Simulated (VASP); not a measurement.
**Cs2AgBiBr6: what each functional gives, and what it costs**

How far up the ladder of functionals must one climb to get the gap of Cs2AgBiBr6 right? The levels: LDA, PBEsol, PBE, r2SCAN, TB-mBJ, BLYP, AM05, HSE06, PBE + SOC and TB-mBJ + SOC. The start is a computed cell from the Materials Project.

Calculated with VASP 6.6.1; LDA; plane waves and PAW (Cs_sv, Ag, Bi_d, Br), in the first sound run; inputs show where later runs differ.

Experimental background.

For Cs2AgBiBr6, cubic double perovskite (hydrothermal single crystal grown in Ag excess, about 500 um thick, 300 K), “Highly ordered lead-free double perovskite halides by design” (2020, arxiv:2006.15818) gives, by UV-visible absorption, Tauc plot: band gap (indirect gap from Tauc plot of optical absorption, Ag:Bi = 1.15:1 in …) 2.12 eV [Tauc extrapolation of indirect absorption edge; crystal grown with Ag excess; measurement …].

Most raw output is cut from this account.

### 1. The structure

The structure is cubic, space group Fm-3m (No. 225). Conventional cell: a = 11.488 Å, b = 11.488 Å, c = 11.488 Å, α = 90.00°, β = 90.00°, γ = 90.00°. Nearest to Cs lie 12 Br at 4.06 Å. Ag has 6 Br at 2.86 Å nearest. Nearest to Bi lie 6 Br at 2.88 Å. Nearest to Br lie 1 Ag at 2.86 Å and 1 Bi at 2.88 Å and 4 Cs at 4.06 Å. Farther neighbours and most contacts between anions are not listed.

Structure file:

```xyz
10
Lattice="0.0000 5.7441 5.7441 5.7441 0.0000 5.7441 5.7441 5.7441 0.0000" Properties=species:S:1:pos:R:3 pbc="T T T"
Cs    8.6162    8.6162    8.6162
Cs    2.8721    2.8721    2.8721
Ag    5.7441    5.7441    5.7441
Bi    0.0000    0.0000    0.0000
Br    2.8813    5.7441    5.7441
Br    5.7441    5.7441    2.8813
Br    8.6070    5.7441    5.7441
Br    5.7441    2.8813    5.7441
Br    5.7441    8.6070    5.7441
Br    5.7441    5.7441    8.6070
```

### 2. Bands with LDA, k 2×2×2

Levels along the symmetry lines show where the bands peak and cross; KPOINTS_OPT computes them in the converged potential. LDA, the lowest rung, knows the local density alone.

The input, INCAR:

```
SYSTEM = Cs2AgBiBr6
PREC = Accurate
ENCUT = 400
EDIFF = 1E-06
NELM = 100
ISMEAR = 0
SIGMA = 0.02
LREAL = .FALSE.
ALGO = Normal
GGA = CA
NBANDS = 67
LASPH = .TRUE.
LORBIT = 11
LWAVE = .FALSE.
LCHARG = .FALSE.
NCORE = 8
```

The input, POSCAR:

```
Cs2AgBiBr6
1.0
    0.0000000000      5.7441480000      5.7441480000
    5.7441480000      0.0000000000      5.7441480000
    5.7441480000      5.7441480000      0.0000000000
Cs Ag Bi Br
2 1 1 6
Direct
    0.7500000000      0.7500000000      0.7500000000
    0.2500000000      0.2500000000      0.2500000000
    0.5000000000      0.5000000000      0.5000000000
    0.0000000000      0.0000000000      0.0000000000
    0.7491940000      0.2508060000      0.2508060000
    0.2508060000      0.2508060000      0.7491940000
    0.2508060000      0.7491940000      0.7491940000
    0.2508060000      0.7491940000      0.2508060000
    0.7491940000      0.2508060000      0.7491940000
    0.7491940000      0.7491940000      0.2508060000
```

The input, KPOINTS:

```
Automatic mesh
0
Gamma
2 2 2
0 0 0
```

The input, KPOINTS_OPT:

```
Line mode
12
Line-mode
Reciprocal
  0.00000000   0.00000000   0.00000000 GAMMA
  0.50000000   0.00000000   0.50000000 X

  0.50000000   0.00000000   0.50000000 X
  0.50000000   0.25000000   0.75000000 W

  0.50000000   0.25000000   0.75000000 W
  0.37500000   0.37500000   0.75000000 K

  0.37500000   0.37500000   0.75000000 K
  0.00000000   0.00000000   0.00000000 GAMMA

  0.00000000   0.00000000   0.00000000 GAMMA
  0.50000000   0.50000000   0.50000000 L

  0.50000000   0.50000000   0.50000000 L
  0.62500000   0.25000000   0.62500000 U

  0.62500000   0.25000000   0.62500000 U
  0.50000000   0.25000000   0.75000000 W

  0.50000000   0.25000000   0.75000000 W
  0.50000000   0.50000000   0.50000000 L

  0.50000000   0.50000000   0.50000000 L
  0.37500000   0.37500000   0.75000000 K

  0.62500000   0.25000000   0.62500000 U
  0.50000000   0.00000000   0.50000000 X
```

PAW data sets: Cs_sv, Ag, Bi_d and Br (PBE family, release 64).

Command:

```console
$ mpirun -np 8 vasp_std
```

The job ended after 95 s (8 MPI ranks of Intel Xeon 6975P-C (Granite Rapids), shared host; peak memory 1.4 GiB; 12 min of CPU time).

Spin-orbit coupling is off here; with elements this heavy it splits and shifts levels by tenths of an eV or more. The PAW data sets were made with PBE, though LDA sets exist; this is a small mismatch. At this level the cell is under a tension of 2.7 GPa, so at these settings it is away from equilibrium.

Numbers from this step:

| Property | Result |
| --- | --- |
| SCF cycles | 13 |
| electrons | 86 |
| bands | 67 |
| irreducible k-points | 3 |
| symmetry operations | 48 |
| free energy (TOTEN) | -33.90 eV |
| Fermi energy | 0.5508 eV |
| pressure | -2.683 GPa |
| metallic | no |
| least gap on mesh and path | 1.138 eV |
| least direct gap on mesh and path | 2.110 eV |
| valence top at k | 0.5, 0, 0.5 |
| conduction bottom at k | 0.5, 0, 0 |
| least direct gap at k | 0.5, 0.4091, 0.5909 |

Electronic bands along the path, in eV, zero at the valence-band top; v1 is the highest filled band, c1 the lowest empty one:

| point | v4 | v3 | v2 | v1 | c1 | c2 | c3 | c4 |
| --- | --- | --- | --- | --- | --- | --- | --- | --- |
| Γ | -0.93 | -0.93 | -0.55 | -0.55 | 2.18 | 2.18 | 2.18 | 3.37 |
| 0.55 of the way | -1.24 | -0.94 | -0.81 | -0.56 | 2.46 | 2.46 | 2.54 | 4.24 |
| X | -1.29 | -0.94 | -0.56 | 0.00 | 2.64 | 2.64 | 2.97 | 4.05 |
| 0.55 of the way | -1.27 | -1.02 | -0.81 | -0.06 | 2.51 | 2.70 | 2.92 | 4.54 |
| W | -1.16 | -1.16 | -1.08 | -0.09 | 2.44 | 2.82 | 2.82 | 4.93 |
| 0.55 of the way | -1.24 | -1.12 | -0.94 | -0.14 | 2.25 | 2.87 | 2.98 | 4.83 |
| K | -1.26 | -1.10 | -0.85 | -0.19 | 2.16 | 2.88 | 3.09 | 4.76 |
| 0.45 of the way | -1.19 | -1.06 | -1.04 | -0.83 | 1.85 | 2.52 | 3.29 | 4.31 |
| Γ | -0.93 | -0.93 | -0.55 | -0.55 | 2.18 | 2.18 | 2.18 | 3.37 |
| 0.45 of the way | -1.19 | -1.00 | -0.85 | -0.85 | 1.72 | 2.73 | 2.73 | 3.86 |
| L | -1.22 | -1.21 | -1.03 | -1.03 | 1.14 | 3.45 | 3.45 | 4.75 |
| 0.45 of the way | -1.22 | -1.21 | -0.98 | -0.66 | 1.46 | 3.24 | 3.38 | 4.95 |
| U | -1.26 | -1.10 | -0.85 | -0.19 | 2.16 | 2.88 | 3.09 | 4.76 |
| 0.55 of the way | -1.23 | -1.12 | -0.98 | -0.12 | 2.29 | 2.86 | 2.95 | 4.86 |
| W | -1.16 | -1.16 | -1.08 | -0.09 | 2.44 | 2.82 | 2.82 | 4.93 |
| 0.55 of the way | -1.22 | -1.18 | -1.02 | -0.56 | 1.56 | 3.19 | 3.33 | 5.01 |
| L | -1.22 | -1.21 | -1.03 | -1.03 | 1.14 | 3.45 | 3.45 | 4.75 |
| 0.55 of the way | -1.21 | -1.21 | -0.96 | -0.56 | 1.59 | 3.16 | 3.34 | 5.03 |
| K | -1.26 | -1.10 | -0.85 | -0.19 | 2.16 | 2.88 | 3.09 | 4.76 |
| jump to U | -1.26 | -1.10 | -0.85 | -0.19 | 2.16 | 2.88 | 3.09 | 4.76 |
| 0.45 of the way | -1.28 | -0.99 | -0.68 | -0.05 | 2.44 | 2.80 | 2.94 | 4.32 |
| X | -1.29 | -0.94 | -0.56 | 0.00 | 2.64 | 2.64 | 2.97 | 4.05 |

Of the projections kept (Cs, Ag, Bi, Br), the largest for each band there; the rest of the weight can lie on other orbitals:

| point | v4 | v3 | v2 | v1 | c1 | c2 | c3 | c4 |
| --- | --- | --- | --- | --- | --- | --- | --- | --- |
| Γ | Br 1.00 | Br 1.00 | Br 0.53 | Br 0.53 | Bi 0.57 | Bi 0.57 | Bi 0.57 | Br 0.56 |
| X | Br 0.67 | Br 1.00 | Br 0.53 | Br 0.57 | Bi 0.57 | Bi 0.57 | Bi 0.57 | Ag 0.53 |
| W | Br 0.96 | Br 0.96 | Br 0.56 | Br 0.58 | Br 0.40 | Bi 0.56 | Bi 0.56 | Br 0.47 |
| K | Br 0.80 | Br 0.91 | Br 0.61 | Br 0.58 | Bi 0.44 | Bi 0.56 | Bi 0.51 | Br 0.46 |
| Γ | Br 1.00 | Br 1.00 | Br 0.53 | Br 0.53 | Bi 0.57 | Bi 0.57 | Bi 0.57 | Br 0.56 |
| L | Br 0.99 | Br 1.00 | Br 0.73 | Br 0.73 | Bi 0.50 | Bi 0.48 | Bi 0.48 | Br 0.53 |

The gap is 1.14 eV, indirect, from X to L.

### 3. Bands with PBEsol, k 2×2×2

This step: PBEsol; plane waves and PAW (Cs_sv, Ag, Bi_d, Br) (VASP 6.6.1).

PBEsol restores the gradient expansion of exchange and is tuned for the cells of solids.

INCAR: that of step 2 with these lines changed.

```diff
@@ -9,3 +9,3 @@
 ALGO = Normal
-GGA = CA
+GGA = PS
 NBANDS = 67
```

POSCAR is that of step 2.

KPOINTS is that of step 2.

KPOINTS_OPT is that of step 2.

Command:

```console
$ mpirun -np 8 vasp_std
```

Wall time 99 s (8 MPI ranks); peak memory 1.4 GiB; 13 min of CPU time.

The PAW data sets were made with PBE, which is usual practice but a small mismatch for other functionals.

Numbers from this step:

| Item | Value |
| --- | --- |
| SCF cycles | 14 |
| free energy (TOTEN) | -31.48 eV |
| Fermi energy | 0.788 eV |
| pressure | -1.459 GPa |
| least gap on mesh and path | 1.215 eV |
| least direct gap on mesh and path | 2.181 eV |
| valence top at k | 0.5, 0.5, 0 |

The electronic bands at the labelled points (eV, zero at the valence-band top; v1 is the highest filled band, c1 the lowest empty one):

| point | v4 | v3 | v2 | v1 | c1 | c2 | c3 | c4 |
| --- | --- | --- | --- | --- | --- | --- | --- | --- |
| Γ | -0.95 | -0.95 | -0.56 | -0.56 | 2.25 | 2.25 | 2.25 | 3.56 |
| 0.55 of the way | -1.25 | -0.96 | -0.80 | -0.56 | 2.52 | 2.52 | 2.60 | 4.42 |
| X | -1.30 | -0.97 | -0.56 | 0.00 | 2.69 | 2.69 | 3.02 | 4.14 |
| 0.55 of the way | -1.29 | -1.04 | -0.81 | -0.06 | 2.56 | 2.75 | 2.97 | 4.62 |
| W | -1.19 | -1.19 | -1.08 | -0.09 | 2.50 | 2.87 | 2.87 | 5.01 |
| 0.55 of the way | -1.25 | -1.14 | -0.95 | -0.14 | 2.31 | 2.92 | 3.03 | 4.91 |
| K | -1.27 | -1.12 | -0.85 | -0.19 | 2.22 | 2.93 | 3.14 | 4.84 |
| 0.45 of the way | -1.21 | -1.08 | -1.05 | -0.82 | 1.91 | 2.58 | 3.33 | 4.49 |
| Γ | -0.95 | -0.95 | -0.56 | -0.56 | 2.25 | 2.25 | 2.25 | 3.56 |
| 0.45 of the way | -1.20 | -1.03 | -0.86 | -0.86 | 1.78 | 2.79 | 2.79 | 4.05 |
| L | -1.24 | -1.23 | -1.04 | -1.04 | 1.21 | 3.49 | 3.49 | 4.92 |
| 0.45 of the way | -1.24 | -1.23 | -0.99 | -0.66 | 1.53 | 3.28 | 3.42 | 5.12 |
| U | -1.27 | -1.12 | -0.85 | -0.19 | 2.22 | 2.93 | 3.14 | 4.84 |
| 0.55 of the way | -1.25 | -1.14 | -0.98 | -0.12 | 2.35 | 2.91 | 2.99 | 4.94 |
| W | -1.19 | -1.19 | -1.08 | -0.09 | 2.50 | 2.87 | 2.87 | 5.01 |
| 0.55 of the way | -1.24 | -1.20 | -1.03 | -0.56 | 1.63 | 3.23 | 3.38 | 5.19 |
| L | -1.24 | -1.23 | -1.04 | -1.04 | 1.21 | 3.49 | 3.49 | 4.92 |
| 0.55 of the way | -1.23 | -1.23 | -0.98 | -0.56 | 1.66 | 3.21 | 3.38 | 5.20 |
| K | -1.27 | -1.12 | -0.85 | -0.19 | 2.22 | 2.93 | 3.14 | 4.84 |
| jump to U | -1.27 | -1.12 | -0.85 | -0.19 | 2.22 | 2.93 | 3.14 | 4.84 |
| 0.45 of the way | -1.29 | -1.01 | -0.68 | -0.05 | 2.49 | 2.85 | 2.99 | 4.41 |
| X | -1.30 | -0.97 | -0.56 | 0.00 | 2.69 | 2.69 | 3.02 | 4.14 |

Of the projections kept (Cs, Ag, Bi, Br), the largest for each band there; the rest of the weight can lie on other orbitals:

| point | v4 | v3 | v2 | v1 | c1 | c2 | c3 | c4 |
| --- | --- | --- | --- | --- | --- | --- | --- | --- |
| Γ | Br 1.00 | Br 1.00 | Br 0.53 | Br 0.53 | Bi 0.57 | Bi 0.57 | Bi 0.57 | Br 0.54 |
| X | Br 0.66 | Br 1.00 | Br 0.52 | Br 0.57 | Bi 0.57 | Bi 0.57 | Bi 0.57 | Ag 0.54 |
| W | Br 0.95 | Br 0.95 | Br 0.55 | Br 0.57 | Br 0.39 | Bi 0.56 | Bi 0.56 | Br 0.47 |
| K | Br 0.78 | Br 0.92 | Br 0.59 | Br 0.57 | Bi 0.44 | Bi 0.56 | Bi 0.51 | Br 0.45 |
| Γ | Br 1.00 | Br 1.00 | Br 0.53 | Br 0.53 | Bi 0.57 | Bi 0.57 | Bi 0.57 | Br 0.54 |
| L | Br 0.99 | Br 1.00 | Br 0.72 | Br 0.72 | Bi 0.50 | Bi 0.48 | Bi 0.48 | Br 0.51 |

The gap is 1.21 eV, indirect, from X to L. Against LDA that is +0.08 eV; the cost is about the same.

### 4. Bands with PBE, k 2×2×2

This step: PBE; plane waves and PAW (Cs_sv, Ag, Bi_d, Br) (VASP 6.6.1).

PBE, the usual starting point, adds the gradient of the density.

INCAR: that of step 3 with these lines changed.

```diff
@@ -9,3 +9,3 @@
 ALGO = Normal
-GGA = PS
+GGA = PE
 NBANDS = 67
```

POSCAR is that of step 3.

KPOINTS is that of step 3.

KPOINTS_OPT is that of step 3.

Command:

```console
$ mpirun -np 8 vasp_std
```

The job ended after 2.2 min (8 MPI ranks; peak memory 1.4 GiB; 17 min of CPU time).

Electronic bands along the path, in eV, zero at the valence-band top; v1 is the highest filled band, c1 the lowest empty one:

| point | v4 | v3 | v2 | v1 | c1 | c2 | c3 | c4 |
| --- | --- | --- | --- | --- | --- | --- | --- | --- |
| Γ | -0.97 | -0.97 | -0.56 | -0.56 | 2.33 | 2.33 | 2.33 | 3.70 |
| 0.55 of the way | -1.27 | -0.98 | -0.79 | -0.56 | 2.59 | 2.59 | 2.66 | 4.54 |
| X | -1.31 | -0.99 | -0.56 | 0.00 | 2.76 | 2.76 | 3.08 | 4.24 |
| 0.55 of the way | -1.29 | -1.06 | -0.81 | -0.06 | 2.63 | 2.82 | 3.03 | 4.71 |
| W | -1.20 | -1.20 | -1.08 | -0.09 | 2.57 | 2.93 | 2.93 | 5.08 |
| 0.55 of the way | -1.26 | -1.15 | -0.95 | -0.14 | 2.39 | 2.98 | 3.09 | 4.99 |
| K | -1.28 | -1.14 | -0.85 | -0.18 | 2.30 | 2.99 | 3.19 | 4.93 |
| 0.45 of the way | -1.22 | -1.10 | -1.06 | -0.81 | 1.99 | 2.65 | 3.38 | 4.62 |
| Γ | -0.97 | -0.97 | -0.56 | -0.56 | 2.33 | 2.33 | 2.33 | 3.70 |
| 0.45 of the way | -1.20 | -1.05 | -0.86 | -0.86 | 1.87 | 2.85 | 2.85 | 4.18 |
| L | -1.25 | -1.24 | -1.05 | -1.05 | 1.31 | 3.54 | 3.54 | 5.04 |
| 0.45 of the way | -1.25 | -1.24 | -1.00 | -0.65 | 1.62 | 3.33 | 3.46 | 5.24 |
| U | -1.28 | -1.14 | -0.85 | -0.18 | 2.30 | 2.99 | 3.19 | 4.93 |
| 0.55 of the way | -1.26 | -1.15 | -0.98 | -0.12 | 2.42 | 2.98 | 3.05 | 5.02 |
| W | -1.20 | -1.20 | -1.08 | -0.09 | 2.57 | 2.93 | 2.93 | 5.08 |
| 0.55 of the way | -1.25 | -1.21 | -1.03 | -0.56 | 1.72 | 3.29 | 3.42 | 5.30 |
| L | -1.25 | -1.24 | -1.05 | -1.05 | 1.31 | 3.54 | 3.54 | 5.04 |
| 0.55 of the way | -1.25 | -1.24 | -0.98 | -0.55 | 1.74 | 3.26 | 3.43 | 5.31 |
| K | -1.28 | -1.14 | -0.85 | -0.18 | 2.30 | 2.99 | 3.19 | 4.93 |
| jump to U | -1.28 | -1.14 | -0.85 | -0.18 | 2.30 | 2.99 | 3.19 | 4.93 |
| 0.45 of the way | -1.30 | -1.03 | -0.68 | -0.05 | 2.57 | 2.91 | 3.05 | 4.50 |
| X | -1.31 | -0.99 | -0.56 | 0.00 | 2.76 | 2.76 | 3.08 | 4.24 |

Of the projections kept (Cs, Ag, Bi, Br), the largest for each band there; the rest of the weight can lie on other orbitals:

| point | v4 | v3 | v2 | v1 | c1 | c2 | c3 | c4 |
| --- | --- | --- | --- | --- | --- | --- | --- | --- |
| Γ | Br 1.00 | Br 1.00 | Br 0.52 | Br 0.52 | Bi 0.58 | Bi 0.58 | Bi 0.58 | Br 0.54 |
| X | Br 0.66 | Br 1.00 | Br 0.52 | Br 0.57 | Bi 0.57 | Bi 0.57 | Bi 0.57 | Ag 0.55 |
| W | Br 0.95 | Br 0.95 | Br 0.54 | Br 0.57 | Bi 0.38 | Bi 0.57 | Bi 0.57 | Br 0.46 |
| K | Br 0.78 | Br 0.93 | Br 0.58 | Br 0.57 | Bi 0.45 | Bi 0.57 | Bi 0.52 | Br 0.44 |
| Γ | Br 1.00 | Br 1.00 | Br 0.52 | Br 0.52 | Bi 0.58 | Bi 0.58 | Bi 0.58 | Br 0.54 |
| L | Br 1.00 | Br 0.82 | Br 0.71 | Br 0.71 | Bi 0.50 | Bi 0.49 | Bi 0.49 | Br 0.51 |

The gap is 1.31 eV, indirect, from X to L. Against LDA that is +0.17 eV; this run took 1.4 times the core time.

### 5. Bands with r2SCAN, k 2×2×2

This step: r2SCAN; plane waves and PAW (Cs_sv, Ag, Bi_d, Br) (VASP 6.6.1).

r2SCAN adds the kinetic-energy density, costs more than a GGA and is run with LASPH.

INCAR: that of step 4 with these lines changed.

```diff
@@ -9,5 +9,5 @@
 ALGO = Normal
-GGA = PE
+METAGGA = R2SCAN
+LASPH = .TRUE.
 NBANDS = 67
-LASPH = .TRUE.
 LORBIT = 11
```

POSCAR is that of step 4.

KPOINTS is that of step 4.

KPOINTS_OPT is that of step 4.

Command:

```console
$ mpirun -np 8 vasp_std
```

It took 7.8 min on 8 MPI ranks; peak memory 1.6 GiB; 62 min of CPU time.

Electronic bands along the path, in eV, zero at the valence-band top; v1 is the highest filled band, c1 the lowest empty one:

| point | v4 | v3 | v2 | v1 | c1 | c2 | c3 | c4 |
| --- | --- | --- | --- | --- | --- | --- | --- | --- |
| Γ | -1.09 | -1.09 | -0.60 | -0.60 | 2.69 | 2.69 | 2.69 | 4.25 |
| 0.55 of the way | -1.37 | -1.10 | -0.80 | -0.60 | 2.94 | 2.94 | 3.01 | 5.07 |
| X | -1.39 | -1.10 | -0.60 | 0.00 | 3.10 | 3.10 | 3.41 | 4.79 |
| 0.55 of the way | -1.39 | -1.18 | -0.84 | -0.06 | 2.99 | 3.16 | 3.36 | 5.23 |
| W | -1.31 | -1.31 | -1.12 | -0.09 | 2.93 | 3.27 | 3.27 | 5.59 |
| 0.55 of the way | -1.37 | -1.26 | -0.99 | -0.14 | 2.75 | 3.31 | 3.42 | 5.51 |
| K | -1.38 | -1.24 | -0.90 | -0.18 | 2.66 | 3.33 | 3.52 | 5.46 |
| 0.45 of the way | -1.33 | -1.21 | -1.13 | -0.81 | 2.34 | 3.00 | 3.70 | 5.16 |
| Γ | -1.09 | -1.09 | -0.60 | -0.60 | 2.69 | 2.69 | 2.69 | 4.25 |
| 0.45 of the way | -1.29 | -1.16 | -0.90 | -0.90 | 2.25 | 3.19 | 3.19 | 4.72 |
| L | -1.37 | -1.28 | -1.12 | -1.12 | 1.70 | 3.85 | 3.85 | 5.60 |
| 0.45 of the way | -1.36 | -1.35 | -1.07 | -0.67 | 2.00 | 3.65 | 3.78 | 5.80 |
| U | -1.38 | -1.24 | -0.90 | -0.18 | 2.66 | 3.33 | 3.52 | 5.46 |
| 0.55 of the way | -1.36 | -1.26 | -1.02 | -0.13 | 2.78 | 3.31 | 3.38 | 5.53 |
| W | -1.31 | -1.31 | -1.12 | -0.09 | 2.93 | 3.27 | 3.27 | 5.59 |
| 0.55 of the way | -1.36 | -1.33 | -1.10 | -0.57 | 2.09 | 3.61 | 3.74 | 5.86 |
| L | -1.37 | -1.28 | -1.12 | -1.12 | 1.70 | 3.85 | 3.85 | 5.60 |
| 0.55 of the way | -1.36 | -1.35 | -1.05 | -0.56 | 2.12 | 3.58 | 3.75 | 5.87 |
| K | -1.38 | -1.24 | -0.90 | -0.18 | 2.66 | 3.33 | 3.52 | 5.46 |
| jump to U | -1.38 | -1.24 | -0.90 | -0.18 | 2.66 | 3.33 | 3.52 | 5.46 |
| 0.45 of the way | -1.39 | -1.14 | -0.71 | -0.05 | 2.92 | 3.25 | 3.38 | 5.04 |
| X | -1.39 | -1.10 | -0.60 | 0.00 | 3.10 | 3.10 | 3.41 | 4.79 |

Of the projections kept (Cs, Ag, Bi, Br), the largest for each band there; the rest of the weight can lie on other orbitals:

| point | v4 | v3 | v2 | v1 | c1 | c2 | c3 | c4 |
| --- | --- | --- | --- | --- | --- | --- | --- | --- |
| Γ | Br 1.00 | Br 1.00 | Ag 0.49 | Ag 0.49 | Bi 0.59 | Bi 0.59 | Bi 0.59 | Br 0.54 |
| X | Br 0.62 | Br 1.00 | Ag 0.49 | Br 0.55 | Bi 0.59 | Bi 0.59 | Bi 0.59 | Ag 0.59 |
| W | Br 0.94 | Br 0.94 | Br 0.47 | Br 0.56 | Bi 0.41 | Bi 0.59 | Bi 0.59 | Br 0.43 |
| K | Br 0.73 | Br 0.95 | Br 0.52 | Br 0.56 | Bi 0.47 | Bi 0.59 | Bi 0.54 | Ag 0.45 |
| Γ | Br 1.00 | Br 1.00 | Ag 0.49 | Ag 0.49 | Bi 0.59 | Bi 0.59 | Bi 0.59 | Br 0.54 |
| L | Br 1.00 | Br 0.82 | Br 0.64 | Br 0.64 | Bi 0.51 | Bi 0.51 | Bi 0.51 | Br 0.51 |

The gap is 1.70 eV, indirect, from X to L. Against LDA that is +0.56 eV; this run took 4.9 times the core time.

### 6. Bands with TB-mBJ, k 2×2×2

This step: TB-mBJ; plane waves and PAW (Cs_sv, Ag, Bi_d, Br) (VASP 6.6.1).

TB-mBJ is a local potential fitted to gaps: it costs far less than a hybrid but gives no energy.

INCAR: that of step 5 with these lines changed.

```diff
@@ -4,3 +4,3 @@
 EDIFF = 1E-06
-NELM = 100
+NELM = 150
 ISMEAR = 0
@@ -9,3 +9,3 @@
 ALGO = Normal
-METAGGA = R2SCAN
+METAGGA = MBJ
 LASPH = .TRUE.
```

POSCAR is that of step 5.

KPOINTS is that of step 5.

KPOINTS_OPT is that of step 5.

Command:

```console
$ mpirun -np 8 vasp_std
```

The job ended after 5.5 min (8 MPI ranks; peak memory 1.6 GiB).

The electronic loop ended without reaching EDIFF, so its numbers are not used.

[end of part 1 of 2]

[Lines on the potential files, build, host, timing and source positions are cut from VASP's logs without a mark.]

[Logs are printed without paths, hosts, clocks, repeated set-up lines and the standing remarks that a program may print on its own settings, such as how far it seeks lower states.]

[Hosts, paths, dates, database ids (printed as entryN), source tags and the programs' standing remarks are cut or masked in the printed files.]

[A measured line is paired with the nearest computed mode of its activity, which favours agreement.]

[In band tables of VASP the shares of atoms and orbitals are scaled to a sum of 1 inside the atoms' spheres.]
